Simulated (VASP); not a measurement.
# SrIr2 (Fd-3m) in VASP: notebook

Runs on SrIr2. Level: r2SCAN. Tasks: single point.

All numbers are computed with VASP 6.6.1; they aren't measurements. Logs are shortened: lines on timing, memory, paths and dates and some standing lists are left out, and cuts for length are marked.

### Step 1. The cell of the first run

The structure is cubic, space group Fd-3m (No. 227). The conventional cell has a = 7.540 Å, b = 7.540 Å, c = 7.540 Å, α = 90.00°, β = 90.00°, γ = 90.00°. Within 4.1 Å of Sr (site symmetry -43m) lie 12 Ir at 3.13 Å and 4 Sr at 3.26 Å. Ir (site symmetry -3m) has 6 Ir at 2.67 Å and 6 Sr at 3.13 Å within 3.5 Å.

### Step 2. Single point, r2SCAN (17.86 Å³/atom)

Input file POSCAR:

```
SrIr2
1.0
    0.0000000000      3.7697919398      3.7697919398
    3.7697919398      0.0000000000      3.7697919398
    3.7697919398      3.7697919398      0.0000000000
Sr Ir
2 4
Direct
    0.0000000000      0.0000000000      0.0000000000
    0.2500000000      0.2500000000      0.2500000000
    0.6250000000      0.6250000000      0.6250000000
    0.1250000000      0.6250000000      0.6250000000
    0.6250000000      0.6250000000      0.1250000000
    0.6250000000      0.1250000000      0.6250000000
```

Input file INCAR.step1:

```
  PREC = Accurate
  ENCUT = 620
  ISMEAR = 0
  SIGMA = 0.1
  LREAL = F
  LASPH = T
  NELM = 120
  NBANDS = 53
  GGA = PE
  ALGO = Normal
  EDIFF = 1E-5
  LWAVE = T
  LCHARG = F
  GGA_COMPAT = F
```

Input file INCAR.step2:

```
  PREC = Accurate
  ENCUT = 620
  EDIFF = 1E-6
  ISMEAR = 0
  SIGMA = 0.1
  LREAL = F
  LASPH = T
  NELM = 120
  ALGO = Normal
  ISIF = 2
  LWAVE = F
  LCHARG = F
  METAGGA = R2SCAN
  LMIXTAU = T
  NBANDS = 53
  ISTART = 1
  GGA_COMPAT = F
```

Input file KPOINTS:

```
Automatic mesh
0
Gamma
  8 8 8
```

Potentials or basis: VASP PAW PBE potentials, release 64 (Sr_sv, Ir_sv_GW).

The run is started by

```sh
> cat potpaw_PBE.64/Sr_sv/POTCAR potpaw_PBE.64/Ir_sv_GW/POTCAR > POTCAR
> cp INCAR.step1 INCAR
> mpirun -np 1 vasp_std > vasp.out
> cp INCAR.step2 INCAR
> mpirun -np 1 vasp_std > vasp.out
```

OUTCAR:

```text
PREC = Accurate
   ENCUT = 620
   EDIFF = 1E-6
   ISMEAR = 0
   LREAL = F
   LASPH = T
   NELM = 120
   ISIF = 2
   METAGGA = R2SCAN
   ISTART = 1

 ion  position               nearest neighbor table
   1  0.000  0.000  0.000-   3 3.13   3 3.13   3 3.13   4 3.13   5 3.13   6 3.13   6 3.13   4 3.13
                             6 3.13   5 3.13   4 3.13   5 3.13   2 3.26   2 3.26   2 3.26   2 3.26
   2  0.250  0.250  0.250-   4 3.13   5 3.13   6 3.13   3 3.13   3 3.13   3 3.13   4 3.13   4 3.13
                             5 3.13   6 3.13   5 3.13   6 3.13   1 3.26   1 3.26   1 3.26   1 3.26
   3  0.625  0.625  0.625-   4 2.67   5 2.67   6 2.67   5 2.67   6 2.67   4 2.67   1 3.13   2 3.13
                             1 3.13   2 3.13   1 3.13   2 3.13
   4  0.125  0.625  0.625-   3 2.67   5 2.67   6 2.67   3 2.67   5 2.67   6 2.67   1 3.13   2 3.13
                             2 3.13   1 3.13   2 3.13   1 3.13
   5  0.625  0.625  0.125-   3 2.67   3 2.67   4 2.67   6 2.67   6 2.67   4 2.67   1 3.13   2 3.13
                             1 3.13   2 3.13   1 3.13   2 3.13
   6  0.625  0.125  0.625-   3 2.67   5 2.67   3 2.67   4 2.67   5 2.67   4 2.67   1 3.13   2 3.13
                             1 3.13   2 3.13   1 3.13   2 3.13

  LATTYP: Found a face centered cubic cell.
 ALAT       =     7.5395838796

  Lattice vectors:

 A1 = (   0.0000000000,   3.7697919398,   3.7697919398)
 A2 = (   3.7697919398,   0.0000000000,   3.7697919398)
 A3 = (   3.7697919398,   3.7697919398,   0.0000000000)

Analysis of symmetry for initial positions (statically):
=====================================================================
 Subroutine PRICEL returns:
 Original cell was already a primitive cell.

 Routine SETGRP: Setting up the symmetry group for a
 face centered cubic supercell.

 Subroutine GETGRP returns: Found 48 space group operations
 (whereof 24 operations were pure point group operations)
 out of a pool of 48 trial point group operations.

The static configuration has the point symmetry T_d .
 The point group associated with its full space group is O_h .

Analysis of symmetry for dynamics (positions and initial velocities):
=====================================================================
 Subroutine PRICEL returns:
 Original cell was already a primitive cell.

 Routine SETGRP: Setting up the symmetry group for a
 face centered cubic supercell.

 Subroutine GETGRP returns: Found 48 space group operations
 (whereof 24 operations were pure point group operations)
 out of a pool of 48 trial point group operations.

The dynamic configuration has the point symmetry T_d .
 The point group associated with its full space group is O_h .

 Subroutine INISYM returns: Found 48 space group operations
 (whereof 24 operations are pure point group operations),
 and found     1 'primitive' translations

----------------------------------------------------------------------------------------

                                     Primitive cell

  volume of cell :     107.1475

  direct lattice vectors                    reciprocal lattice vectors
     0.000000000  3.769791940  3.769791940    -0.132633315  0.132633315  0.132633315
     3.769791940  0.000000000  3.769791940     0.132633315 -0.132633315  0.132633315
     3.769791940  3.769791940  0.000000000     0.132633315  0.132633315 -0.132633315

  length of vectors
     5.331290889  5.331290889  5.331290889     0.229727640  0.229727640  0.229727640

  position of ions in fractional coordinates (direct lattice)
     0.000000000  0.000000000  0.000000000
     0.250000000  0.250000000  0.250000000
     0.625000000  0.625000000  0.625000000
     0.125000000  0.625000000  0.625000000
     0.625000000  0.625000000  0.125000000
     0.625000000  0.125000000  0.625000000

  ion indices of the primitive-cell ions
   primitive index   ion index
                 1           1
                 2           2
                 3           3
                 4           4
                 5           5
                 6           6

----------------------------------------------------------------------------------------

 KPOINTS: Automatic mesh

Automatic generation of k-mesh.
 Grid dimensions read from file:
 generate k-points for:    8    8    8

 Generating k-lattice:

  Cartesian coordinates                     Fractional coordinates (reciprocal lattice)
    -0.016579164  0.016579164  0.016579164     0.125000000  0.000000000  0.000000000
     0.016579164 -0.016579164  0.016579164     0.000000000  0.125000000  0.000000000
     0.016579164  0.016579164 -0.016579164     0.000000000  0.000000000  0.125000000

  Length of vectors
     0.028715955  0.028715955  0.028715955

  Shift w.r.t. Gamma in fractional coordinates (k-lattice)
     0.000000000  0.000000000  0.000000000

 Subroutine IBZKPT returns following result:
 ===========================================

 Found     29 irreducible k-points:

 Following reciprocal coordinates:
            Coordinates               Weight
  0.000000  0.000000  0.000000      1.000000
  0.125000  0.000000  0.000000      8.000000
  0.250000  0.000000  0.000000      8.000000
  0.375000  0.000000  0.000000      8.000000
  0.500000  0.000000  0.000000      4.000000
  0.125000  0.125000  0.000000      6.000000
[... 16 lines left out ...]
  0.500000  0.250000  0.125000     48.000000
 -0.375000  0.250000  0.125000     24.000000
 [... further k-points ...]
   k-points           NKPTS =     29   k-points in BZ     NKDIM =     29   number of bands    NBANDS=     53
   number of dos      NEDOS =    301   number of ions     NIONS =      6
   total plane-waves  NPLWV = 110592
   dimension x,y,z NGX =    48 NGY =   48 NGZ =   48
   dimension x,y,z NGXF=    96 NGYF=   96 NGZF=   96
   ions per type =               2   4
   NGX,Y,Z   is equivalent  to a cutoff of  14.97, 14.97, 14.97 a.u.
   NGXF,Y,Z  is equivalent  to a cutoff of  29.94, 29.94, 29.94 a.u.
 SYSTEM =  unknown system
   PREC   = accura    normal or accurate (medium, high low for compatibility)
   ISTART =      1    job   : 0-new  1-cont  2-samecut
   ICHARG =      0    charge: 1-file 2-atom 10-const
   ISPIN  =      1    spin polarized calculation?
   LNONCOLLINEAR =      F non collinear calculations
   LSORBIT =      F    spin-orbit coupling
   LASPH  =      T    aspherical Exc in radial PAW
   ENCUT  =  620.0 eV  45.57 Ry    6.75 a.u.  10.82 10.82 10.82*2*pi/ulx,y,z
   NELM   =    120;   NELMIN=  2; NELMDL=  0     # of ELM steps
   EDIFF  = 0.1E-05   stopping-criterion for ELM
   LREAL  =      F    real-space projection
   EDIFFG = 0.1E-04   stopping-criterion for IOM
   NSW    =      0    number of steps for IOM
   IBRION =     -1    ionic relax: 0-MD 1-quasi-New 2-CG
   NFREE  =      0    steps in history (QN), initial steepest desc. (CG)
   ISIF   =      2    stress and relaxation
   ISYM   =      2    0-nonsym 1-usesym 2-fastsym
   POTIM  = 0.5000    time-step for ionic-motion
   TEBEG  =    0.0;   TEEND  =   0.0 temperature during run
   PSTRESS=    0.0 pullay stress
   NELECT =      88.0000    total number of electrons
   NUPDOWN=      -1.0000    fix difference up-down
   EMIN   =  10.00;   EMAX   =-10.00  energy-range for DOS
   EFERMI =   0.00;   METHOD = LEGACY
   ISMEAR =     0;   SIGMA  =   0.10  broadening in eV -4-tet -1-fermi 0-gaus
   EFERMI_NEDOS =   21; number of points for ismear=-14 and -15
   IALGO  =     38    algorithm
   IMIX   =      4    mixing-type and parameters
     AMIX     =   0.40;   BMIX     =  1.00
     AMIX_MAG =   1.60;   BMIX_MAG =  1.00
  volume/ion in A,a.u.               =      17.86       120.51
  Fermi-wavevector in a.u.,A,eV,Ry     =   1.533116  2.897169 31.979740  2.350445
  Thomas-Fermi vector in A             =   2.640228
   LORBIT       =      0    0 simple, 1 ext, 2 COOP (PROOUT), +10 PAW based schemes
   METAGGA = R2SCAN    functional components
   LHFCALC =     F    Hartree Fock is set to
   AEXX    =    0.0000 exact exchange contribution
   IVDW    =     0    specifies the selected vdW correction
   LEPSILON=     F    determine dielectric tensor
   LRPA    =     F    only Hartree local field effects (RPA)
 non-spin polarized calculation
 Gauss-broadening in eV      SIGMA  =   0.10
  energy-cutoff  :      620.00
  volume of cell :      107.15
 maximum number of plane-waves:      3812
 NGX is ok and might be reduce to    48
   NGX = 21   NGY = 21   NGZ = 21

 number of electron      88.0000000 magnetization

 Free energy of the ion-electron system (eV)
  ---------------------------------------------------
  ext. energy  EPLUGINS =         0.00000000
  ---------------------------------------------------
  free energy    TOTEN  =      -243.50296483 eV

  energy without entropy =     -243.47383275  energy(sigma->0) =     -243.48839879

 E-fermi :   7.9504     XC(G=0): -13.4243

 val. band max:        7.9292104827   @ k =  -0.3750   0.3750   0.0000
 cond. band min:       7.9603102342   @ k =   0.5000   0.0000   0.0000
 fundamental gap:      0.0310997515
 Fermi energy:         7.9503815928

 k-point     1 :       0.0000    0.0000    0.0000
  band No.  band energies     occupation
      1     -85.7939      2.00000
      2     -85.7295      2.00000
      3     -85.7295      2.00000
      4     -85.7295      2.00000
      5     -42.8247      2.00000
      6     -42.2552      2.00000
[... 45 lines left out ...]
     52      13.1449      0.00000
     53      13.1449      0.00000

 k-point     2 :       0.1250    0.0000    0.0000
  band No.  band energies     occupation
      1     -85.7925      2.00000
      2     -85.7314      2.00000
      3     -85.7296      2.00000
      4     -85.7296      2.00000
      5     -42.8043      2.00000
      6     -42.2560      2.00000
[... 45 lines left out ...]
     52      12.9952      0.00000
     53      12.9952      0.00000
[... 1174 lines left out ...]
     52      12.5031      0.00000
     53      12.7059      0.00000

 k-point    24 :      -0.3750    0.2500    0.1250
  band No.  band energies     occupation
      1     -85.7735      2.00000
      2     -85.7505      2.00000
      3     -85.7295      2.00000
      4     -85.7295      2.00000
      5     -42.6039      2.00000
      6     -42.3453      2.00000
[... 45 lines left out ...]
     52      12.5004      0.00000
     53      13.3648      0.00000

 [... further k-points ...]

------------------------ aborting loop because EDIFF is reached ----------------------------------------

  FORCE on cell =-STRESS in cart. coord.  units (eV):
  Direction    XX          YY          ZZ          XY          YZ          ZX
  --------------------------------------------------------------------------------------
  -------------------------------------------------------------------------------------
  Total        7.7277000      7.7277000      7.7277000      0.0000000      0.0000000     -0.0000000
  in kB      115.5523273    115.5523273    115.5523273      0.0000000      0.0000000     -0.0000000
  external PRESSURE =     115.5523273 kB  Pullay stress =       0.0000000 kB

 VOLUME and BASIS-vectors are now :
 -----------------------------------------------------------------------------
  energy-cutoff  :      620.00
  volume of cell :      107.15
      direct lattice vectors                 reciprocal lattice vectors
     0.000000000  3.769791940  3.769791940    -0.132633315  0.132633315  0.132633315
     3.769791940  0.000000000  3.769791940     0.132633315 -0.132633315  0.132633315
     3.769791940  3.769791940  0.000000000     0.132633315  0.132633315 -0.132633315

 POSITION                                       TOTAL-FORCE (eV/Angst)
 -----------------------------------------------------------------------------------
      0.00000      0.00000      0.00000         0.000000      0.000000      0.000000
      1.88490      1.88490      1.88490        -0.000000     -0.000000     -0.000000
      4.71224      4.71224      4.71224        -0.000000      0.000000     -0.000000
      4.71224      2.82734      2.82734        -0.000000     -0.000000     -0.000000
      2.82734      2.82734      4.71224         0.000000     -0.000000     -0.000000
      2.82734      4.71224      2.82734        -0.000000      0.000000      0.000000
 -----------------------------------------------------------------------------------
    total drift:                                0.000000      0.000000     -0.000000

  FREE ENERGIE OF THE ION-ELECTRON SYSTEM (eV)
  ---------------------------------------------------
  free  energy   TOTEN  =      -243.5029648256 eV

  energy  without entropy=     -243.4738327488  energy(sigma->0) =     -243.48839879
```

It took 15 min on 1 thread of AMD EPYC 9R45 (Zen 5), shared host; peak memory 0.44 GiB.

What came out:

| Item | Value |
| --- | --- |
| Free energy | -243.5030 eV |
| Pressure | 11.6 GPa |
| Band gap on the k mesh | zero (bands 44 and 45 overlap by 1.07 eV) |

Caveat: the cell stands under pressure; the PAW data sets were made with another functional, which shifts forces and pressure a little; spin-orbit coupling is left out, which moves the levels of the heavy elements.

### Step 3. Single point, r2SCAN (18.43 Å³/atom)

This run uses another cell than the first one, of 18.43 Å³/atom.

POSCAR, as its differences from that of step 2:

```diff
@@ -2,5 +2,5 @@
 1.0
-    0.0000000000      3.7697919398      3.7697919398
-    3.7697919398      0.0000000000      3.7697919398
-    3.7697919398      3.7697919398      0.0000000000
+    0.0000000000      3.8094768765      3.8094768765
+    3.8094768765      0.0000000000      3.8094768765
+    3.8094768765      3.8094768765      0.0000000000
 Sr Ir
```

Input file INCAR.step1:

```
PREC = Accurate ; ENCUT = 620
ISMEAR = 0 ; SIGMA = 0.1
LREAL = F ; LASPH = T
NELM = 120 ; NBANDS = 53
GGA = PE ; ALGO = Normal
EDIFF = 1E-5 ; LWAVE = T
LCHARG = F ; GGA_COMPAT = F
```

Input file INCAR.step2:

```
PREC = Accurate ; ENCUT = 620
EDIFF = 1E-6 ; ISMEAR = 0
SIGMA = 0.1 ; LREAL = F
LASPH = T ; NELM = 120
ALGO = Normal ; ISIF = 2
LWAVE = F ; LCHARG = F
METAGGA = R2SCAN ; LMIXTAU = T
NBANDS = 53 ; ISTART = 1
GGA_COMPAT = F
```

KPOINTS is that of step 2.

Potentials or basis: VASP PAW PBE potentials, release 64 (Sr_sv, Ir_sv_GW).

The run is started by

```sh
> cat potpaw_PBE.64/Sr_sv/POTCAR potpaw_PBE.64/Ir_sv_GW/POTCAR > POTCAR
> cp INCAR.step1 INCAR
> mpirun -np 1 vasp_std > vasp.out
> cp INCAR.step2 INCAR
> mpirun -np 1 vasp_std > vasp.out
```

OUTCAR:

```text
PREC = Accurate
   ENCUT = 620
   EDIFF = 1E-6
   ISMEAR = 0
   LREAL = F
   LASPH = T
   NELM = 120
   ISIF = 2
   METAGGA = R2SCAN
   ISTART = 1

 ion  position               nearest neighbor table
   1  0.000  0.000  0.000-   3 3.16   5 3.16   3 3.16   5 3.16   4 3.16   6 3.16   4 3.16   6 3.16
                             6 3.16   3 3.16   5 3.16   4 3.16   2 3.30   2 3.30   2 3.30   2 3.30
   2  0.250  0.250  0.250-   4 3.16   6 3.16   4 3.16   6 3.16   3 3.16   5 3.16   3 3.16   5 3.16
                             3 3.16   5 3.16   4 3.16   6 3.16   1 3.30   1 3.30   1 3.30   1 3.30
   3  0.625  0.625  0.625-   4 2.69   5 2.69   6 2.69   5 2.69   6 2.69   4 2.69   1 3.16   2 3.16
                             1 3.16   2 3.16   1 3.16   2 3.16
[... 1561 lines left out ...]
  in kB       52.2674026     52.2674026     52.2674026      0.0000000     -0.0000000      0.0000000
  external PRESSURE =      52.2674026 kB  Pullay stress =       0.0000000 kB

 VOLUME and BASIS-vectors are now :
 -----------------------------------------------------------------------------
  energy-cutoff  :      620.00
  volume of cell :      110.57
      direct lattice vectors                 reciprocal lattice vectors
     0.000000000  3.809476877  3.809476877    -0.131251617  0.131251617  0.131251617
     3.809476877  0.000000000  3.809476877     0.131251617 -0.131251617  0.131251617
     3.809476877  3.809476877  0.000000000     0.131251617  0.131251617 -0.131251617

 POSITION                                       TOTAL-FORCE (eV/Angst)
 -----------------------------------------------------------------------------------
      0.00000      0.00000      0.00000        -0.000000     -0.000000     -0.000000
      1.90474      1.90474      1.90474         0.000000      0.000000      0.000000
      4.76185      4.76185      4.76185         0.000000     -0.000000     -0.000000
      4.76185      2.85711      2.85711         0.000000     -0.000000     -0.000000
      2.85711      2.85711      4.76185         0.000000      0.000000     -0.000000
      2.85711      4.76185      2.85711         0.000000      0.000000     -0.000000
 -----------------------------------------------------------------------------------
    total drift:                                0.000000      0.000000     -0.000000

  FREE ENERGIE OF THE ION-ELECTRON SYSTEM (eV)
  ---------------------------------------------------
  free  energy   TOTEN  =      -243.6881680887 eV

  energy  without entropy=     -243.6577549182  energy(sigma->0) =     -243.67296150
```

OUTCAR.step1:

```text
PREC = Accurate
   ENCUT = 620
   ISMEAR = 0
   LREAL = F
[... 1589 lines left out ...]
      4.76185      4.76185      4.76185         0.000000      0.000000     -0.000000
      4.76185      2.85711      2.85711         0.000000      0.000000     -0.000000
      2.85711      2.85711      4.76185         0.000000      0.000000     -0.000000
      2.85711      4.76185      2.85711         0.000000      0.000000     -0.000000
 -----------------------------------------------------------------------------------
    total drift:                                0.000000      0.000000     -0.000000

  FREE ENERGIE OF THE ION-ELECTRON SYSTEM (eV)
  ---------------------------------------------------
  free  energy   TOTEN  =       -42.3237363668 eV

  energy  without entropy=      -42.2909508104  energy(sigma->0) =      -42.30734359
```

It took 14 min on 1 thread of Intel Xeon Platinum 8488C (Sapphire Rapids), shared host; peak memory 0.46 GiB.

Results:

| Property | Result |
| --- | --- |
| Free energy | -243.6882 eV |
| Pressure | 5.2 GPa |
| Band gap on the k mesh | zero (bands 44 and 45 overlap by 1.12 eV) |

Caveat: the cell stands under pressure; the PAW data sets were made with another functional, which shifts forces and pressure a little; spin-orbit coupling is left out, which moves the levels of the heavy elements.

The gap in the log of VASP goes by the Fermi energy; the results here count the filled bands.